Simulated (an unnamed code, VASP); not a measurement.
# NaNiO2: VASP beside the unnamed code, part 2 of 2

One calculation is typed for both programs; each brings its own data sets. How far apart do they land? The cell is taken from a series of runs on this material, whose earlier steps may have relaxed, scaled, displaced or heated it; both programs get it as it stands.

VASP 6.6.1 and the unnamed code.

So far: Starting point; the unnamed code: single point, B3LYP.

## (3) VASP: single point, B3LYP

Level of this step: B3LYP, spin-polarised from a ferromagnetic start; plane waves and PAW (Na_pv, Ni, O) (VASP).

The same cell, functional (in two slightly different forms), mesh and smearing now go to VASP, with its own data sets.

Lines of VASP's logs that name or quote its potential files are left out.

The run reads the wave functions of an earlier VASP run, which isn't shown here.

INCAR

```
SYSTEM = NaNiO2
PREC = Accurate
ENCUT = 520
EDIFF = 1E-06
NELM = 100
ISMEAR = -1
SIGMA = 0.05
LREAL = .FALSE.
ALGO = Normal
LHFCALC = .TRUE.
AEXX = 0.2
GGA = B3
AGGAX = 0.72
AGGAC = 0.81
ALDAC = 0.19
LASPH = .TRUE.
NBANDS = 43
ISPIN = 2
MAGMOM = 0 0 0.86 0.86 0.06 0.06 0.06 0.06
LMAXMIX = 4
PRECFOCK = Fast
LORBIT = 11
LWAVE = .FALSE.
LCHARG = .FALSE.
KPAR = 8
NCORE = 2
ISIF = 2
```

POSCAR

```
NaNiO2
1.0
    0.0000000000     -2.8600000000      0.0000000000
    5.3300000000      0.0000000000      0.0000000000
   -1.9576592610      0.0000000000      5.2359975380
Na Ni O
2 2 4
Direct
    0.0000000000      0.5000000000      0.5000000000
    0.5000000000      0.0000000000      0.5000000000
    0.0000000000      0.0000000000      0.0000000000
    0.5000000000      0.5000000000      0.0000000000
    0.0000000000      0.2780000000      0.7950000000
    0.5000000000      0.7780000000      0.7950000000
    0.0000000000      0.7220000000      0.2050000000
    0.5000000000      0.2220000000      0.2050000000
```

KPOINTS

```
Automatic mesh
0
Gamma
7 4 4
0 0 0
```

Potentials, in the order of the species: Na_pv, Ni and O (PBE family, release 64).

Command:

```bash
$ mpirun -np 16 vasp_std
```

Numbers of over 12 decimals in the logs are rounded to 6 here.

The log of the run:

```text
[banner, memory and clock lines left out]
running   16 mpi-ranks, on    1 nodes
 distrk:  each k-point on    2 cores,    8 groups
 distr:  one band on    2 cores,    1 groups

 POSCAR found type information on POSCAR NaNiO
 POSCAR found :  3 types and       8 ions
|                                                                             |
|               ----> ADVICE to this user running VASP <----                  |
|                                                                             |
|     You enforced a specific xc type in the INCAR file but a different       |
|     [... a line on the potential file left out ...]
|     I HOPE YOU KNOW WHAT YOU ARE DOING!                                     |
|                                                                             |

 LDA part: xc-table for (Slater(with rela. corr.)+VWN3), standard interpolation
 found WAVECAR, reading the header
 POSCAR, INCAR and KPOINTS ok, starting setup
 FFT: planning ... GRIDC
 FFT: planning ... GRID_SOFT
 FFT: planning ... GRID
 reading WAVECAR
 the WAVECAR file was read successfully
 initial charge from wavefunction
 entering main loop
       N       E                     dE             d eps       ncg     rms          rms(c)
DAV:   1    -0.529482798451E+02   -0.52948E+02   -0.19432E+00  8499   0.202E+01    0.401E+00
DAV:   2    -0.529409459794E+02    0.73339E-02   -0.92869E-01  9357   0.227E+01    0.436E+00
DAV:   3    -0.529945282789E+02   -0.53582E-01   -0.55644E-01  8839   0.977E+00    0.205E+00
DAV:   4    -0.530048766423E+02   -0.10348E-01   -0.34598E-02 10006   0.243E+00    0.117E+00
DAV:   5    -0.530031482162E+02    0.17284E-02   -0.19426E-02  8374   0.344E+00    0.856E-01
DAV:   6    -0.530036794420E+02   -0.53123E-03   -0.33440E-03  8641   0.117E+00    0.377E-01
DAV:   7    -0.530039918102E+02   -0.31237E-03   -0.12282E-03  9423   0.294E-01    0.229E-01
DAV:   8    -0.530040649986E+02   -0.73188E-04   -0.32911E-04  9885   0.383E-01    0.168E-01
DAV:   9    -0.530041331648E+02   -0.68166E-04   -0.17106E-04  9366   0.188E-01    0.955E-02
DAV:  10    -0.530041788443E+02   -0.45679E-04   -0.85945E-05 10875   0.859E-02    0.567E-02
DAV:  11    -0.530042054626E+02   -0.26618E-04   -0.47300E-05  8986   0.863E-02    0.375E-02
DAV:  12    -0.530042234494E+02   -0.17987E-04   -0.32562E-05  8375   0.550E-02    0.214E-02
DAV:  13    -0.530042353553E+02   -0.11906E-04   -0.21581E-05  6942   0.417E-02    0.144E-02
DAV:  14    -0.530042432417E+02   -0.78864E-05   -0.14442E-05  6090   0.360E-02    0.985E-03
DAV:  15    -0.530042486277E+02   -0.53860E-05   -0.10012E-05  4726   0.280E-02    0.702E-03
DAV:  16    -0.530042522811E+02   -0.36534E-05   -0.69099E-06  4009   0.225E-02    0.501E-03
DAV:  17    -0.530042548066E+02   -0.25254E-05   -0.48308E-06  3665   0.182E-02    0.400E-03
DAV:  18    -0.530042565615E+02   -0.17549E-05   -0.34465E-06  3553   0.145E-02    0.304E-03
DAV:  19    -0.530042577924E+02   -0.12309E-05   -0.24547E-06  3524   0.115E-02    0.255E-03
DAV:  20    -0.530042586581E+02   -0.86565E-06   -0.17608E-06  3521   0.911E-03
   1 F= -.53004259E+02 E0= -.53004259E+02  d E =-.391410E-09  mag=     2.0000
```

Parts of OUTCAR (step 3):

```text
ion  position               nearest neighbor table
   1  0.000  0.500  0.500-   6 2.29   8 2.29   6 2.29   8 2.29   7 2.34   5 2.34
   2  0.500  0.000  0.500-   5 2.29   7 2.29   5 2.29   7 2.29   6 2.34   8 2.34
   3  0.000  0.000  0.000-   6 1.95   8 1.95   6 1.95   8 1.95   7 2.17   5 2.17   4 3.02   4 3.02
                             4 3.02   4 3.02
   4  0.500  0.500  0.000-   5 1.95   7 1.95   5 1.95   7 1.95   6 2.17   8 2.17   3 3.02   3 3.02
                             3 3.02   3 3.02
   5  0.000  0.278  0.795-   4 1.95   4 1.95   3 2.17   2 2.29   2 2.29   1 2.34
   6  0.500  0.778  0.795-   3 1.95   3 1.95   4 2.17   1 2.29   1 2.29   2 2.34
   7  0.000  0.722  0.205-   4 1.95   4 1.95   3 2.17   2 2.29   2 2.29   1 2.34
   8  0.500  0.222  0.205-   3 1.95   3 1.95   4 2.17   1 2.29   1 2.29   2 2.34

  LATTYP: Found a simple monoclinic cell.
 ALAT       =     5.3300000000
 B/A-ratio  =     0.5365853659
 C/A-ratio  =     1.0487804878
 COS(beta)  =    -0.3502073812

 Subroutine GETGRP returns: Found  4 space group operations
 (whereof  4 operations were pure point group operations)

The static configuration has the point symmetry C_2h.

 Found     40 irreducible k-points:

   k-points           NKPTS =     40   k-points in BZ     NKDIM =    112   number of bands    NBANDS=     43

   dimension x,y,z NGX =    24 NGY =   40 NGZ =   42
   dimension x,y,z NGXF=    48 NGYF=   80 NGZF=   84

   ENCUT  =  520.0 eV  38.22 Ry    6.18 a.u.   5.32  9.91 10.39*2*pi/ulx,y,z

   NELECT =      58.0000    total number of electrons

 k-points in reciprocal lattice and weights: Automatic mesh
   0.00000000  0.00000000  0.00000000       0.009
   0.14285714  0.00000000  0.00000000       0.018
   0.28571429  0.00000000  0.00000000       0.018
   0.42857143  0.00000000  0.00000000       0.018
   0.00000000  0.25000000  0.00000000       0.018
   0.14285714  0.25000000  0.00000000       0.036
   0.28571429  0.25000000  0.00000000       0.036
   0.42857143  0.25000000  0.00000000       0.036
   0.00000000  0.50000000  0.00000000       0.009
[...]
0.28571429  0.50000000  0.50000000       0.018
   0.42857143  0.50000000  0.50000000       0.018

  exchange ACFDT corr.  =         0.00000000  see jH, gK, PRB 81, 115126

 average (electrostatic) potential at core
       1 -38.1181       2 -38.1181       3 -82.6454       4 -82.6454       5 -65.0814
       6 -65.0814       7 -65.0814       8 -65.0814

 E-fermi :   4.0236

 spin component 1
 k-point     1 :       0.0000    0.0000    0.0000
  band No.  band energies     occupation
    ...
     26       1.5422      1.00000
     27       1.8342      1.00000
     28       1.9116      1.00000
     29       2.6353      1.00000
     30       3.0221      1.00000
     31       5.9272      0.00000
     32       5.9418      0.00000
     33       9.4766      0.00000
     34      13.3434      0.00000
     35      13.4018      0.00000
    ...

 k-point     2 :       0.1429    0.0000    0.0000
  band No.  band energies     occupation
    ...
     26       1.4348      1.00000
     27       1.6808      1.00000
     28       1.8165      1.00000
     29       2.5691      1.00000
     30       2.8918      1.00000
     31       5.5417      0.00000
     32       5.5653      0.00000
     33      10.2481      0.00000
     34      13.9521      0.00000
     35      14.0511      0.00000
    ...

 k-point     3 :       0.2857    0.0000    0.0000
  band No.  band energies     occupation
    ...
     26       0.9182      1.00000
     27       1.1997      1.00000
     28       1.8310      1.00000
     29       2.3348      1.00000
     30       2.5049      1.00000
     31       5.3330      0.00000
     32       5.3427      0.00000
     33      11.8602      0.00000
     34      15.1256      0.00000
     35      15.2643      0.00000
    ...

 k-point     4 :       0.4286    0.0000    0.0000
  band No.  band energies     occupation
    ...
     26       0.3973      1.00000
     27       1.2198      1.00000
     28       1.6702      1.00000
     29       2.1089      1.00000
     30       2.1424      1.00000
     31       5.5510      0.00000
     32       5.5791      0.00000
     33      13.6092      0.00000
     34      15.1227      0.00000
     35      15.7938      0.00000
    ...

 k-point     5 :       0.0000    0.2500    0.0000
  band No.  band energies     occupation
    ...
     26       1.4044      1.00000
     27       1.7269      1.00000
     28       1.8284      1.00000
     29       2.5389      1.00000
     30       2.5684      1.00000
     31       5.9242      0.00000
     32       5.9327      0.00000
     33      10.2384      0.00000
     34      12.9037      0.00000
     35      14.0059      0.00000
    ...

 k-point     6 :       0.1429    0.2500    0.0000
  band No.  band energies     occupation
    ...
     26       1.2333      1.00000
     27       1.7204      1.00000
     28       1.7657      1.00000
     29       2.5073      1.00000
     30       2.5788      1.00000
     31       5.4750      0.00000
     32       5.5041      0.00000
     33      10.9162      0.00000
     34      13.4533      0.00000
     35      14.4800      0.00000
    ...

  Total        0.0525391     -2.0398049     -1.8174693      0.0000000      0.0000000     -1.7544477
  in kB        1.0546306    -40.9455339    -36.4825339      0.0000000      0.0000000    -35.2174841
  external PRESSURE =     -25.4578124 kB  Pullay stress =       0.0000000 kB

  energy-cutoff  :      520.00
  volume of cell :       79.82
      direct lattice vectors                 reciprocal lattice vectors
     0.000000000 -2.860000000  0.000000000     0.000000000 -0.349650350  0.000000000
     5.330000000  0.000000000  0.000000000     0.187617261  0.000000000  0.070147219
    -1.957659261  0.000000000  5.235997538     0.000000000  0.000000000  0.190985575

 POSITION                                       TOTAL-FORCE (eV/Angst)
 -----------------------------------------------------------------------------------
      1.68617      0.00000      2.61800        -0.000000      0.000000      0.000000
     -0.97883     -1.43000      2.61800        -0.000000      0.000000      0.000000
      0.00000      0.00000      0.00000        -0.000000      0.000000      0.000000
      2.66500     -1.43000      0.00000        -0.000000      0.000000      0.000000
     -0.07460      0.00000      4.16262         0.491904     -0.000000      0.987864
      2.59040     -1.43000      4.16262         0.491904     -0.000000      0.987864
      3.44694      0.00000      1.07338        -0.491904     -0.000000     -0.987864
      0.78194     -1.43000      1.07338        -0.491904      0.000000     -0.987864
 -----------------------------------------------------------------------------------
    total drift:                               -0.000000     -0.000000      0.000000

  FREE ENERGIE OF THE ION-ELECTRON SYSTEM (eV)
  ---------------------------------------------------
  free  energy   TOTEN  =       -53.0042586581 eV

  energy  without entropy=      -53.0042586577  energy(sigma->0) =      -53.00425866

 total charge
# of ion       s       p       d       tot
------------------------------------------
    1        0.067   6.016   0.000   6.083
    2        0.067   6.016   0.000   6.083
    3        0.403   0.559   8.092   9.054
    4        0.403   0.559   8.092   9.054
    5        1.557   3.448   0.000   5.006
    6        1.557   3.448   0.000   5.006
    7        1.557   3.448   0.000   5.006
    8        1.557   3.448   0.000   5.006
--------------------------------------------------
tot          7.169  26.944  16.185  50.297

 magnetization (x)
# of ion       s       p       d       tot
------------------------------------------
    1        0.001   0.001   0.000   0.002
    2        0.001   0.001   0.000   0.002
    3        0.005  -0.001   0.866   0.869
    4        0.005  -0.001   0.866   0.869
    5        0.007   0.047   0.000   0.054
    6        0.007   0.047   0.000   0.054
    7        0.007   0.047   0.000   0.054
    8        0.007   0.047   0.000   0.054
--------------------------------------------------
tot          0.040   0.186   1.731   1.958

[... 6 further parts left out ...]
```

The magnetic state follows from one typed start and may not be the lowest.

## (4) Comparison

Known differences besides the potentials themselves: exact exchange at q = 0 is treated differently, which shows on coarse meshes; VASP keeps PBE cores, the unnamed code makes them for the functional; the data sets hold 78 valence electrons in the unnamed code (on its default PAW (the set named soft_2) files) and 58 in VASP; the cutoff is 420 eV in the unnamed code and 520 eV in VASP; VASP's log shows a relativistic correction to its local exchange, the unnamed code's none; VASP takes a coarser grid for exact exchange (PRECFOCK = Fast); site moments are counted in spheres of each program's own size. Total energies have different zeros and are not compared.

Both answers:

```csv
quantity,unnamed code,VASP,difference
gap on the k mesh (eV),1.946,1.867,+0.079
total moment (μB),2.00,2.00,0.00
moment on Ni4 (μB),0.86,0.87,-0.01
moment on Ni3 (μB),0.86,0.87,-0.01
moment on O6 (μB),0.06,0.05,0.00
moment on O5 (μB),0.06,0.05,0.00
moment on O7 (μB),0.06,0.05,0.00
moment on O8 (μB),0.06,0.05,0.00
```

A gap on the mesh is an upper bound, since the band edges may lie between its points.

## (5) What came out

| Quantity | Value |
| --- | --- |
| difference in gap on the k mesh (single point, B3LYP) | 0.079 eV |

In words: The difference in gap on the k mesh is 0.079 eV (single point, B3LYP), at about the 0.08 eV picked in this series as the mark of a large difference. The data sets hold unlike numbers of valence electrons (78 in the unnamed code and 58 in VASP), so part of the differences may come from the potentials. How closely two codes agree says nothing of how well the functional describes the real material.

[Lines on the potential files, build, host, timing and source positions are cut from VASP's logs without a mark.]

[Logs are printed without paths, hosts, clocks, repeated set-up lines and the standing remarks that a program may print on its own settings, such as how far it seeks lower states.]

[Hosts, paths, dates, database ids (printed as entryN), source tags and the programs' standing remarks are cut or masked in the printed files.]

[VASP runs that did not converge can be left out without a line of their own.]
